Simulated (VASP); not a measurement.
# CdPt (P4/mmm) in VASP: single point with PBEsol

Aim: the single point of CdPt with PBEsol.

Program: VASP 6.6.1. These are calculated values, not measurements. Logs are shortened: lines on timing, memory, paths and dates and some standing lists are left out, and cuts for length are marked.

### Step 1. The cell of the first run

The structure is tetragonal, space group P4/mmm (No. 123). Conventional cell: a = 3.000 Å, b = 3.000 Å, c = 3.889 Å, α = 90.00°, β = 90.00°, γ = 90.00°. Cd (site symmetry 4/mmm) has 8 Pt at 2.88 Å and 6 Cd at 3.00 to 3.89 Å within 3.9 Å. Within 3.9 Å of Pt (site symmetry 4/mmm) lie 8 Cd at 2.88 Å and 6 Pt at 3.00 to 3.89 Å.

### Step 2. Single point, PBEsol

POSCAR reads:

```
CdPt
1.0
    3.0003711889      0.0000000000      0.0000000000
    0.0000000000      3.0003711889      0.0000000000
    0.0000000000      0.0000000000      3.8888059567
Cd Pt
1 1
Direct
    0.0000000000      0.0000000000      0.0000000000
    0.5000000000      0.5000000000      0.5000000000
```

INCAR.step1 reads:

```
SYSTEM = CdPt
  PREC = Accurate
  ENCUT = 520
  EDIFF = 1E-6
  ISMEAR = 0
  SIGMA = 0.1
  LREAL = .False.
  LASPH = .True.
  NELM = 100
  ALGO = Normal
  ISIF = 2
  LWAVE = .False.
  LCHARG = .True.
  LMAXMIX = 4
  GGA = PS
  NBANDS = 18
```

KPOINTS.step1 reads:

```
regular mesh
0
Gamma
  14 14 12
  0 0 0
```

INCAR.step2 reads:

```
SYSTEM = CdPt
  PREC = Accurate
  ENCUT = 520
  EDIFF = 1E-6
  ISMEAR = -5
  SIGMA = 0.1
  LREAL = .False.
  LASPH = .True.
  NELM = 100
  ALGO = Normal
  ISIF = 2
  LWAVE = .False.
  LCHARG = .False.
  LMAXMIX = 4
  GGA = PS
  LORBIT = 10
  NBANDS = 18
  NEDOS = 2001
  ICHARG = 11
```

KPOINTS.step2 reads:

```
regular mesh
0
Gamma
  21 21 18
  0 0 0
```

Potentials or basis: VASP PAW PBE potentials, release 64 (Cd, Pt).

Started as:

```
$ cat potpaw_PBE.64/Cd/POTCAR potpaw_PBE.64/Pt/POTCAR > POTCAR
$ cp INCAR.step1 INCAR
$ cp KPOINTS.step1 KPOINTS
$ mpirun -np 1 vasp_std > vasp.out
$ cp INCAR.step2 INCAR
$ cp KPOINTS.step2 KPOINTS
$ mpirun -np 1 vasp_std > vasp.out
```

OUTCAR:

```text
SYSTEM = CdPt
   PREC = Accurate
   ENCUT = 520
   EDIFF = 1E-6
   ISMEAR = -5
   LREAL = .False.
   LASPH = .True.
   NELM = 100
   ISIF = 2
   GGA = PS
   LORBIT = 10
   ICHARG = 11

 ion  position               nearest neighbor table
   1  0.000  0.000  0.000-   2 2.88   2 2.88   2 2.88   2 2.88   2 2.88   2 2.88   2 2.88   2 2.88

   2  0.500  0.500  0.500-   1 2.88   1 2.88   1 2.88   1 2.88   1 2.88   1 2.88   1 2.88   1 2.88

  LATTYP: Found a simple tetragonal cell.
 ALAT       =     3.0003711889
 C/A-ratio  =     1.2961082852

  Lattice vectors:

 A1 = (   3.0003711889,   0.0000000000,   0.0000000000)
 A2 = (   0.0000000000,   3.0003711889,   0.0000000000)
 A3 = (   0.0000000000,   0.0000000000,   3.8888059567)

Analysis of symmetry for initial positions (statically):
=====================================================================
 Subroutine PRICEL returns:
 Original cell was already a primitive cell.

 Routine SETGRP: Setting up the symmetry group for a
 simple tetragonal supercell.

 Subroutine GETGRP returns: Found 16 space group operations
 (whereof 16 operations were pure point group operations)
 out of a pool of 16 trial point group operations.

The static configuration has the point symmetry D_4h.

Analysis of symmetry for dynamics (positions and initial velocities):
=====================================================================
 Subroutine PRICEL returns:
 Original cell was already a primitive cell.

 Routine SETGRP: Setting up the symmetry group for a
 simple tetragonal supercell.

 Subroutine GETGRP returns: Found 16 space group operations
 (whereof 16 operations were pure point group operations)
 out of a pool of 16 trial point group operations.

The dynamic configuration has the point symmetry D_4h.

 Subroutine INISYM returns: Found 16 space group operations
 (whereof 16 operations are pure point group operations),
 and found     1 'primitive' translations

----------------------------------------------------------------------------------------

                                     Primitive cell

  volume of cell :      35.0079

  direct lattice vectors                    reciprocal lattice vectors
     3.000371189  0.000000000  0.000000000     0.333292095  0.000000000  0.000000000
     0.000000000  3.000371189  0.000000000     0.000000000  0.333292095  0.000000000
     0.000000000  0.000000000  3.888805957     0.000000000  0.000000000  0.257148341

  length of vectors
     3.000371189  3.000371189  3.888805957     0.333292095  0.333292095  0.257148341

  position of ions in fractional coordinates (direct lattice)
     0.000000000  0.000000000  0.000000000
     0.500000000  0.500000000  0.500000000

  ion indices of the primitive-cell ions
   primitive index   ion index
                 1           1
                 2           2

----------------------------------------------------------------------------------------

 KPOINTS: regular mesh

Automatic generation of k-mesh.
 Grid dimensions read from file:
 generate k-points for:   21   21   18

 Generating k-lattice:

  Cartesian coordinates                     Fractional coordinates (reciprocal lattice)
     0.015871052  0.000000000  0.000000000     0.047619048  0.000000000  0.000000000
     0.000000000  0.015871052  0.000000000     0.000000000  0.047619048  0.000000000
     0.000000000  0.000000000  0.014286019     0.000000000  0.000000000  0.055555556

  Length of vectors
     0.015871052  0.015871052  0.014286019

  Shift w.r.t. Gamma in fractional coordinates (k-lattice)
     0.000000000  0.000000000  0.000000000

 TETIRR: Found  11889 inequivalent tetrahedra from    47628

 Subroutine IBZKPT returns following result:
 ===========================================

 Found    660 irreducible k-points:

 Following reciprocal coordinates:
            Coordinates               Weight
  0.000000  0.000000  0.000000      1.000000
  0.047619  0.000000  0.000000      4.000000
  0.095238  0.000000  0.000000      4.000000
  0.142857  0.000000  0.000000      4.000000
  0.190476  0.000000  0.000000      4.000000
  0.238095  0.000000  0.000000      4.000000
[... 16 lines left out ...]
  0.142857  0.095238  0.000000      8.000000
  0.190476  0.095238  0.000000      8.000000
 [... further k-points ...]
   k-points           NKPTS =    660   k-points in BZ     NKDIM =    660   number of bands    NBANDS=     18
   number of dos      NEDOS =   2001   number of ions     NIONS =      2
   total plane-waves  NPLWV =  17280
   dimension x,y,z NGX =    24 NGY =   24 NGZ =   30
   dimension x,y,z NGXF=    48 NGYF=   48 NGZF=   60
   ions per type =               1   1
   NGX,Y,Z   is equivalent  to a cutoff of  13.30, 13.30, 12.82 a.u.
   NGXF,Y,Z  is equivalent  to a cutoff of  26.60, 26.60, 25.65 a.u.
 SYSTEM =  CdPt
   PREC   = accura    normal or accurate (medium, high low for compatibility)
   ISTART =      0    job   : 0-new  1-cont  2-samecut
   ICHARG =     11    charge: 1-file 2-atom 10-const
   ISPIN  =      1    spin polarized calculation?
   LNONCOLLINEAR =      F non collinear calculations
   LSORBIT =      F    spin-orbit coupling
   LASPH  =      T    aspherical Exc in radial PAW
   ENCUT  =  520.0 eV  38.22 Ry    6.18 a.u.   5.58  5.58  7.23*2*pi/ulx,y,z
   NELM   =    100;   NELMIN=  2; NELMDL=  0     # of ELM steps
   EDIFF  = 0.1E-05   stopping-criterion for ELM
   LREAL  =      F    real-space projection
[... 7 lines left out ...]
   TEBEG  =    0.0;   TEEND  =   0.0 temperature during run
   PSTRESS=    0.0 pullay stress
   NELECT =      22.0000    total number of electrons
   NUPDOWN=      -1.0000    fix difference up-down
   EMIN   =  10.00;   EMAX   =-10.00  energy-range for DOS
   EFERMI =   0.00;   METHOD = LEGACY
   ISMEAR =    -5;   SIGMA  =   0.10  broadening in eV -4-tet -1-fermi 0-gaus
   EFERMI_NEDOS =   21; number of points for ismear=-14 and -15
   IALGO  =     38    algorithm
   IMIX   =      4    mixing-type and parameters
     AMIX     =   0.40;   BMIX     =  1.00
     AMIX_MAG =   1.60;   BMIX_MAG =  1.00
  volume/ion in A,a.u.               =      17.50       118.12
  Fermi-wavevector in a.u.,A,eV,Ry     =   1.402255  2.649878 26.753393  1.966319
  Thomas-Fermi vector in A             =   2.525035
   LORBIT       =     10    0 simple, 1 ext, 2 COOP (PROOUT), +10 PAW based schemes
   GGA     = PS    functional components
   LHFCALC =     F    Hartree Fock is set to
   AEXX    =    0.0000 exact exchange contribution
   IVDW    =     0    specifies the selected vdW correction
   LEPSILON=     F    determine dielectric tensor
   LRPA    =     F    only Hartree local field effects (RPA)
 non-spin polarized calculation
 Fermi weights with tetrahedron method with Bloechl corrections
  energy-cutoff  :      520.00
  volume of cell :       35.01
 maximum number of plane-waves:       959
 NGX is ok and might be reduce to    24

 number of electron      22.0000005 magnetization

 Free energy of the ion-electron system (eV)
  ---------------------------------------------------
  ext. energy  EPLUGINS =         0.00000000
  ---------------------------------------------------
  free energy    TOTEN  =        -8.75135079 eV

  energy without entropy =       -8.75135079  energy(sigma->0) =       -8.75135079

 E-fermi :   5.9919     XC(G=0): -12.5403

 val. band max:        6.0444921115   @ k =   0.4762   0.2381   0.2222
 cond. band min:       5.9720917661   @ k =   0.3810   0.3333   0.3333
 fundamental gap:     -0.0724003455
 Fermi energy:         5.9919250444

 k-point     1 :       0.0000    0.0000    0.0000
  band No.  band energies     occupation
      1      -3.2502      2.00000
      2      -3.2034      2.00000
      3      -2.9287      2.00000
      4      -2.1142      2.00000
      5      -2.1142      2.00000
      6      -1.8236      2.00000
[... 10 lines left out ...]
     17      21.2899      0.00000
     18      21.6073      0.00000

 k-point     2 :       0.0476    0.0000    0.0000
  band No.  band energies     occupation
      1      -3.2101      2.00000
      2      -3.1832      2.00000
      3      -2.9137      2.00000
      4      -2.1254      2.00000
      5      -2.1103      2.00000
      6      -1.8328      2.00000
[... 10 lines left out ...]
     17      21.3286      0.00000
     18      21.7984      0.00000

 k-point     3 :       0.0952    0.0000    0.0000
  band No.  band energies     occupation
      1      -3.1644      2.00000
      2      -3.0528      2.00000
      3      -2.8667      2.00000
      4      -2.1577      2.00000
      5      -2.0987      2.00000
      6      -1.8595      2.00000
[... 10 lines left out ...]
     17      21.4245      0.00000
     18      22.6536      0.00000

 k-point     4 :       0.1429    0.0000    0.0000
  band No.  band energies     occupation
      1      -3.1161      2.00000
      2      -2.8449      2.00000
      3      -2.7614      2.00000
      4      -2.2079      2.00000
      5      -2.0804      2.00000
      6      -1.9009      2.00000
[... 375 lines left out ...]
      4      -2.1754      2.00000
      5      -2.1163      2.00000
      6      -1.8874      2.00000
[... 10 lines left out ...]
     17      22.2449      0.00000
     18      22.4478      0.00000

 k-point    23 :       0.1429    0.0952    0.0000
  band No.  band energies     occupation
      1      -3.0208      2.00000
      2      -2.8002      2.00000
      3      -2.6415      2.00000
      4      -2.2191      2.00000
      5      -2.1131      2.00000
      6      -1.9101      2.00000
[... 10 lines left out ...]
     17      21.8030      0.00000
     18      23.2718      0.00000

 k-point    24 :       0.1905    0.0952    0.0000
  band No.  band energies     occupation
      1      -2.9613      2.00000
      2      -2.6901      2.00000
      3      -2.4000      2.00000
      4      -2.2820      2.00000
      5      -2.1010      2.00000
      6      -1.8971      2.00000
[... 10 lines left out ...]
     17      21.6294      0.00000
     18      23.4521      0.00000

 [... further k-points ...]

------------------------ aborting loop because EDIFF is reached ----------------------------------------

  FORCE on cell =-STRESS in cart. coord.  units (eV):
  Direction    XX          YY          ZZ          XY          YZ          ZX
  --------------------------------------------------------------------------------------
  -------------------------------------------------------------------------------------
  Total       -1.4875909     -1.4875909     -1.4344247      0.0000000      0.0000000      0.0000000
  in kB      -68.0813000    -68.0813000    -65.6480878      0.0000000      0.0000000      0.0000000
  external PRESSURE =     -67.2702293 kB  Pullay stress =       0.0000000 kB

 VOLUME and BASIS-vectors are now :
 -----------------------------------------------------------------------------
  energy-cutoff  :      520.00
  volume of cell :       35.01
      direct lattice vectors                 reciprocal lattice vectors
     3.000371189  0.000000000  0.000000000     0.333292095  0.000000000  0.000000000
     0.000000000  3.000371189  0.000000000     0.000000000  0.333292095  0.000000000
     0.000000000  0.000000000  3.888805957     0.000000000  0.000000000  0.257148341

 POSITION                                       TOTAL-FORCE (eV/Angst)
 -----------------------------------------------------------------------------------
      0.00000      0.00000      0.00000         0.000000      0.000000      0.000000
      1.50019      1.50019      1.94440         0.000000      0.000000      0.000000
 -----------------------------------------------------------------------------------
    total drift:                                0.000000      0.000000     -0.000000

  FREE ENERGIE OF THE ION-ELECTRON SYSTEM (eV)
  ---------------------------------------------------
  free  energy   TOTEN  =        -8.7513507915 eV

  energy  without entropy=       -8.7513507915  energy(sigma->0) =       -8.75135079

 total charge

# of ion       s       p       d       tot
------------------------------------------
    1        0.470   0.371   9.515  10.357
    2        0.581   0.404   8.156   9.142
--------------------------------------------------
tot          1.051   0.776  17.672  19.499
```

Run time: 4.2 min. Hardware: 1 thread of Intel Xeon Platinum 8488C (Sapphire Rapids), shared host; peak memory 0.52 GiB.

Results:

| Property | Result |
| --- | --- |
| Valence electrons inside the program's atomic spheres | Cd 10.36; Pt 9.14 |

Levels at points of the mesh, in eV from the Fermi level:
| k point | band 9 | band 10 | band 11 | band 12 | band 13 | band 14 |
| --- | --- | --- | --- | --- | --- | --- |
| (0.00, 0.00, 0.00) | -1.27 | -1.27 | -0.77 | 1.75 | 7.07 | 8.57 |
| (0.00, 0.00, 0.50) | -2.11 | -1.94 | -1.94 | -0.85 | 13.35 | 13.35 |

Caveat: the PAW data sets were made with another functional, which shifts forces and pressure a little; spin-orbit coupling is left out, which moves the levels of the heavy elements.
